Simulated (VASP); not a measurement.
# Li3Au in VASP: notebook

Li3Au is run at these levels: LDA, PBEsol; tasks: single point.

All numbers are computed with VASP 6.6.1; they aren't measurements. Logs are shortened: lines on timing, memory, paths and dates and some standing lists are left out, and cuts for length are marked.

**1. The cell of the first run**

The cell holds a slab with vacuum, 12 atoms: a = 4.397 Å, b = 4.397 Å, c = 24.873 Å, α = 90.00°, β = 90.00°, γ = 120.00°.

**2. Single point, LDA**

File INCAR:

```
PREC = Accurate ; ENCUT = 520
EDIFF = 1E-6 ; ISMEAR = 0
SIGMA = 0.1 ; LREAL = False
LASPH = True ; NELM = 60
ALGO = Normal ; ISIF = 2
LWAVE = False ; LCHARG = False
LDIPOL = True ; IDIPOL = 3
DIPOL = 0.5 0.5 0.500 ; GGA = CA
NBANDS = 42
```

File KPOINTS:

```
regular mesh
0
Gamma
  9 9 1
```

File POSCAR:

```
Li3Au
1.0
    4.3970540107      0.0000000000      0.0000000000
   -2.1985270053      3.8079604750      0.0000000000
    0.0000000000      0.0000000000     24.8729938061
Li Au
9 3
Direct
    0.3333333333      0.6666666667      0.3015318565
    0.0000000000      0.0000000000      0.3376169735
    0.3333333333      0.6666666667      0.4097872075
    0.0000000000      0.0000000000      0.4458723245
    0.6666666667      0.3333333333      0.4819574415
    0.0000000000      0.0000000000      0.5541276755
    0.6666666667      0.3333333333      0.5902127925
    0.3333333333      0.6666666667      0.6262979095
    0.6666666667      0.3333333333      0.6984681435
    0.6666666667      0.3333333333      0.3737020905
    0.3333333333      0.6666666667      0.5180425585
    0.0000000000      0.0000000000      0.6623830265
```

Potentials or basis: VASP PAW LDA potentials, release 64 (Li_sv, Au).

Run with:

```bash
> cat potpaw_LDA.64/Li_sv/POTCAR potpaw_LDA.64/Au/POTCAR > POTCAR
> mpirun -np 1 vasp_std > vasp.out
```

OUTCAR:

```text
PREC = Accurate
   ENCUT = 520
   EDIFF = 1E-6
   ISMEAR = 0
   LREAL = False
   LASPH = True
   NELM = 60
   ISIF = 2
   GGA = CA

 ion  position               nearest neighbor table
   1  0.333  0.667  0.302-
   2  0.000  0.000  0.338-  10 2.69  10 2.69  10 2.69
   3  0.333  0.667  0.410-  10 2.69  10 2.69  11 2.69  10 2.69
   4  0.000  0.000  0.446-
   5  0.667  0.333  0.482-  11 2.69  11 2.69  10 2.69  11 2.69
   6  0.000  0.000  0.554-  11 2.69  11 2.69  11 2.69  12 2.69
   7  0.667  0.333  0.590-
   8  0.333  0.667  0.626-  12 2.69  12 2.69  12 2.69  11 2.69
   9  0.667  0.333  0.698-  12 2.69  12 2.69  12 2.69
  10  0.667  0.333  0.374-   3 2.69   2 2.69   3 2.69   2 2.69   2 2.69   5 2.69   3 2.69
  11  0.333  0.667  0.518-   5 2.69   6 2.69   5 2.69   6 2.69   6 2.69   3 2.69   8 2.69   5 2.69

  12  0.000  0.000  0.662-   8 2.69   9 2.69   8 2.69   9 2.69   9 2.69   8 2.69   6 2.69

  LATTYP: Found a hexagonal cell.
 ALAT       =     4.3970540107
 C/A-ratio  =     5.6567405689

  Lattice vectors:

 A1 = (   4.3970540107,   0.0000000000,   0.0000000000)
 A2 = (  -2.1985270053,   3.8079604750,   0.0000000000)
 A3 = (   0.0000000000,   0.0000000000,  24.8729938061)

Analysis of symmetry for initial positions (statically):
=====================================================================
 Subroutine PRICEL returns:
 Original cell was already a primitive cell.

 Routine SETGRP: Setting up the symmetry group for a
 hexagonal supercell.

 Subroutine GETGRP returns: Found  6 space group operations
 (whereof  6 operations were pure point group operations)
 out of a pool of 24 trial point group operations.

The static configuration has the point symmetry C_3v.

Analysis of symmetry for dynamics (positions and initial velocities):
=====================================================================
 Subroutine PRICEL returns:
 Original cell was already a primitive cell.

 Routine SETGRP: Setting up the symmetry group for a
 hexagonal supercell.

 Subroutine GETGRP returns: Found  6 space group operations
 (whereof  6 operations were pure point group operations)
 out of a pool of 24 trial point group operations.

The dynamic configuration has the point symmetry C_3v.

 Subroutine INISYM returns: Found  6 space group operations
 (whereof  6 operations are pure point group operations),
 and found     1 'primitive' translations

----------------------------------------------------------------------------------------

                                     Primitive cell

  volume of cell :     416.4686

  direct lattice vectors                    reciprocal lattice vectors
     4.397054011  0.000000000  0.000000000     0.227424998  0.131303884  0.000000000
    -2.198527005  3.807960475  0.000000000     0.000000000  0.262607768  0.000000000
     0.000000000  0.000000000 24.872993806     0.000000000  0.000000000  0.040204248

  length of vectors
     4.397054011  4.397054011 24.872993806     0.262607768  0.262607768  0.040204248

  position of ions in fractional coordinates (direct lattice)
     0.333333333  0.666666667  0.301531856
     0.000000000  0.000000000  0.337616973
     0.333333333  0.666666667  0.409787208
     0.000000000  0.000000000  0.445872325
     0.666666667  0.333333333  0.481957442
     0.000000000  0.000000000  0.554127675
     0.666666667  0.333333333  0.590212792
     0.333333333  0.666666667  0.626297910
     0.666666667  0.333333333  0.698468144
     0.666666667  0.333333333  0.373702090
     0.333333333  0.666666667  0.518042558
     0.000000000  0.000000000  0.662383027

  ion indices of the primitive-cell ions
   primitive index   ion index
                 1           1
                 2           2
                 3           3
                 4           4
                 5           5
                 6           6
                 7           7
                 8           8
                 9           9
                10          10
                11          11
                12          12

----------------------------------------------------------------------------------------

 KPOINTS: regular mesh

Automatic generation of k-mesh.
 Grid dimensions read from file:
 generate k-points for:    9    9    1

 Generating k-lattice:

  Cartesian coordinates                     Fractional coordinates (reciprocal lattice)
     0.025269444  0.014589320  0.000000000     0.111111111  0.000000000  0.000000000
     0.000000000  0.029178641  0.000000000     0.000000000  0.111111111  0.000000000
     0.000000000  0.000000000  0.040204248     0.000000000  0.000000000  1.000000000

  Length of vectors
     0.029178641  0.029178641  0.040204248

  Shift w.r.t. Gamma in fractional coordinates (k-lattice)
     0.000000000  0.000000000  0.000000000

 Subroutine IBZKPT returns following result:
 ===========================================

 Found     12 irreducible k-points:

 Following reciprocal coordinates:
            Coordinates               Weight
  0.000000  0.000000  0.000000      1.000000
  0.111111  0.000000  0.000000      6.000000
  0.222222  0.000000  0.000000      6.000000
  0.333333 -0.000000  0.000000      6.000000
  0.444444  0.000000  0.000000      6.000000
  0.111111  0.111111  0.000000      6.000000
  0.222222  0.111111  0.000000     12.000000
  0.333333  0.111111  0.000000     12.000000
  0.444444  0.111111  0.000000      6.000000
  0.222222  0.222222  0.000000      6.000000
  0.333333  0.222222  0.000000     12.000000
  0.333333  0.333333  0.000000      2.000000
   k-points           NKPTS =     12   k-points in BZ     NKDIM =     12   number of bands    NBANDS=     42
   number of dos      NEDOS =    301   number of ions     NIONS =     12
   total plane-waves  NPLWV = 248832
   dimension x,y,z NGX =    36 NGY =   36 NGZ =  192
   dimension x,y,z NGXF=    72 NGYF=   72 NGZF=  384
   ions per type =               9   3
   NGX,Y,Z   is equivalent  to a cutoff of  13.61, 13.61, 12.83 a.u.
   NGXF,Y,Z  is equivalent  to a cutoff of  27.22, 27.22, 25.67 a.u.
 SYSTEM =  unknown system
   PREC   = accura    normal or accurate (medium, high low for compatibility)
   ISTART =      0    job   : 0-new  1-cont  2-samecut
   ICHARG =      2    charge: 1-file 2-atom 10-const
   ISPIN  =      1    spin polarized calculation?
   LNONCOLLINEAR =      F non collinear calculations
   LSORBIT =      F    spin-orbit coupling
   LASPH  =      T    aspherical Exc in radial PAW
   ENCUT  =  520.0 eV  38.22 Ry    6.18 a.u.   8.18  8.18 46.25*2*pi/ulx,y,z
   NELM   =     60;   NELMIN=  2; NELMDL= -5     # of ELM steps
   EDIFF  = 0.1E-05   stopping-criterion for ELM
   LREAL  =      F    real-space projection
   EDIFFG = 0.1E-04   stopping-criterion for IOM
   NSW    =      0    number of steps for IOM
   IBRION =     -1    ionic relax: 0-MD 1-quasi-New 2-CG
   NFREE  =      0    steps in history (QN), initial steepest desc. (CG)
   ISIF   =      2    stress and relaxation
   ISYM   =      2    0-nonsym 1-usesym 2-fastsym
   POTIM  = 0.5000    time-step for ionic-motion
   TEBEG  =    0.0;   TEEND  =   0.0 temperature during run
   PSTRESS=    0.0 pullay stress
   NELECT =      60.0000    total number of electrons
   NUPDOWN=      -1.0000    fix difference up-down
   EMIN   =  10.00;   EMAX   =-10.00  energy-range for DOS
   EFERMI =   0.00;   METHOD = LEGACY
   ISMEAR =     0;   SIGMA  =   0.10  broadening in eV -4-tet -1-fermi 0-gaus
   EFERMI_NEDOS =   21; number of points for ismear=-14 and -15
   IALGO  =     38    algorithm
   IMIX   =      4    mixing-type and parameters
     AMIX     =   0.40;   BMIX     =  1.00
     AMIX_MAG =   1.60;   BMIX_MAG =  1.00
  volume/ion in A,a.u.               =      34.71       234.21
  Fermi-wavevector in a.u.,A,eV,Ry     =   0.858218  1.621798 10.021219  0.736539
  Thomas-Fermi vector in A             =   1.975390
   LORBIT       =      0    0 simple, 1 ext, 2 COOP (PROOUT), +10 PAW based schemes
   GGA     = CA    functional components
   LHFCALC =     F    Hartree Fock is set to
   AEXX    =    0.0000 exact exchange contribution
   IVDW    =     0    specifies the selected vdW correction
   LEPSILON=     F    determine dielectric tensor
   LRPA    =     F    only Hartree local field effects (RPA)
 non-spin polarized calculation
 Gauss-broadening in eV      SIGMA  =   0.10
  energy-cutoff  :      520.00
  volume of cell :      416.47
 maximum number of plane-waves:     11240
 NGX is ok and might be reduce to    36
   NGX = 17   NGY = 17   NGZ = 93

 dipolmoment           0.000000      0.000000     -0.006763 electrons x Angstroem

 number of electron      60.0000031 magnetization

 dipolmoment           0.000000      0.000000      0.016797 electrons x Angstroem

 Free energy of the ion-electron system (eV)
  ---------------------------------------------------
  ext. energy  EPLUGINS =         0.00000000
  ---------------------------------------------------
  free energy    TOTEN  =       -34.79747154 eV

  energy without entropy =      -34.77459503  energy(sigma->0) =      -34.78603329

 E-fermi :  -0.2003     XC(G=0):  -4.9400

 val. band max:       -0.2475643571   @ k =   0.2222   0.0000   0.0000
 cond. band min:      -0.1780737363   @ k =   0.4444   0.0000   0.0000
 fundamental gap:      0.0694906208
 Fermi energy:        -0.2003166161

 k-point     1 :       0.0000    0.0000    0.0000
  band No.  band energies     occupation
      1     -46.5749      2.00000
      2     -45.8943      2.00000
      3     -45.6012      2.00000
      4     -45.4854      2.00000
      5     -45.4637      2.00000
      6     -45.0530      2.00000
[... 34 lines left out ...]
     41       4.6537      0.00000
     42       4.6539      0.00000
[... 454 lines left out ...]
      2     -45.8941      2.00000
      3     -45.5996      2.00000
      4     -45.4840      2.00000
      5     -45.4638      2.00000
      6     -45.0532      2.00000
[... 34 lines left out ...]
     41       4.9447      0.00000
     42       5.5107      0.00000

------------------------ aborting loop because EDIFF is reached ----------------------------------------

 vacuum level on the upper side and lower side of the slab       (xc-potential included)        -0.075        -0.269

  FORCE on cell =-STRESS in cart. coord.  units (eV):
  Direction    XX          YY          ZZ          XY          YZ          ZX
  --------------------------------------------------------------------------------------
  -------------------------------------------------------------------------------------
  Total       -3.8541048     -3.8541048     -2.2955430     -0.0000000      0.0000000      0.0000000
  in kB      -14.8269494    -14.8269494     -8.8310781     -0.0000000      0.0000000      0.0000000
  external PRESSURE =     -12.8283256 kB  Pullay stress =       0.0000000 kB

 VOLUME and BASIS-vectors are now :
 -----------------------------------------------------------------------------
  energy-cutoff  :      520.00
  volume of cell :      416.47
      direct lattice vectors                 reciprocal lattice vectors
     4.397054011  0.000000000  0.000000000     0.227424998  0.131303884  0.000000000
    -2.198527005  3.807960475  0.000000000     0.000000000  0.262607768  0.000000000
     0.000000000  0.000000000 24.872993806     0.000000000  0.000000000  0.040204248

 POSITION                                       TOTAL-FORCE (eV/Angst)
 -----------------------------------------------------------------------------------
     -0.00000      2.53864      7.50000         0.000000      0.000000      0.084165
      0.00000      0.00000      8.39754        -0.000000      0.000000      0.354465
     -0.00000      2.53864     10.19263        -0.000000      0.000000      0.006079
      0.00000      0.00000     11.09018         0.000000      0.000000      0.015939
      2.19853      1.26932     11.98772        -0.000000     -0.000000     -0.025984
      0.00000      0.00000     13.78281         0.000000      0.000000      0.044615
      2.19853      1.26932     14.68036         0.000000      0.000000     -0.045292
     -0.00000      2.53864     15.57790        -0.000000     -0.000000      0.329755
      2.19853      1.26932     17.37299         0.000000      0.000000      0.188501
      2.19853      1.26932      9.29509        -0.000000      0.000000     -0.229355
     -0.00000      2.53864     12.88527         0.000000     -0.000000     -0.006718
      0.00000      0.00000     16.47545         0.000000      0.000000     -0.716169
 -----------------------------------------------------------------------------------
    total drift:                               -0.000000     -0.000000      0.000062

  FREE ENERGIE OF THE ION-ELECTRON SYSTEM (eV)
  ---------------------------------------------------
  free  energy   TOTEN  =       -34.7974715433 eV

  energy  without entropy=      -34.7745950301  energy(sigma->0) =      -34.78603329

 vacuum level on the upper side and lower side of the slab         3.090         2.885
```

It took 15 min on 1 thread of Intel Xeon 8259CL, shared host; peak memory 0.5 GiB.

Results:

```yaml
Free_energy: -34.7975 eV
Largest_force: 0.716 eV/Å
Band_gap_on_the_k_mesh: zero (bands 30 and 31 overlap by 1.26 eV)
```

Forces on the atoms (eV/Å):
```
Li   0.000  0.000  0.084
Li   0.000  0.000  0.354
Li   0.000  0.000  0.006
Li   0.000  0.000  0.016
Li   0.000  0.000 -0.026
Li   0.000  0.000  0.045
Li   0.000  0.000 -0.045
Li   0.000  0.000  0.330
Li   0.000  0.000  0.189
Au   0.000  0.000 -0.229
Au   0.000  0.000 -0.007
Au   0.000  0.000 -0.716
```

Levels at points of the mesh, in eV from the Fermi level:
```csv
k point,band 28,band 29,band 30,band 31,band 32,band 33
"(0.00, 0.00, 0.00)",-1.52,-0.37,0.96,2.22,3.32,3.34
```

Caveat: the cutoff is under 1.25 times the usual one of these potentials, so pressure, stress and relaxed cells hold a basis-set (Pulay) error; spin-orbit coupling is left out, which moves the levels of the heavy elements.

[end of part 1 of 2]

The gap in the log of VASP goes by the Fermi energy; the results here count the filled bands.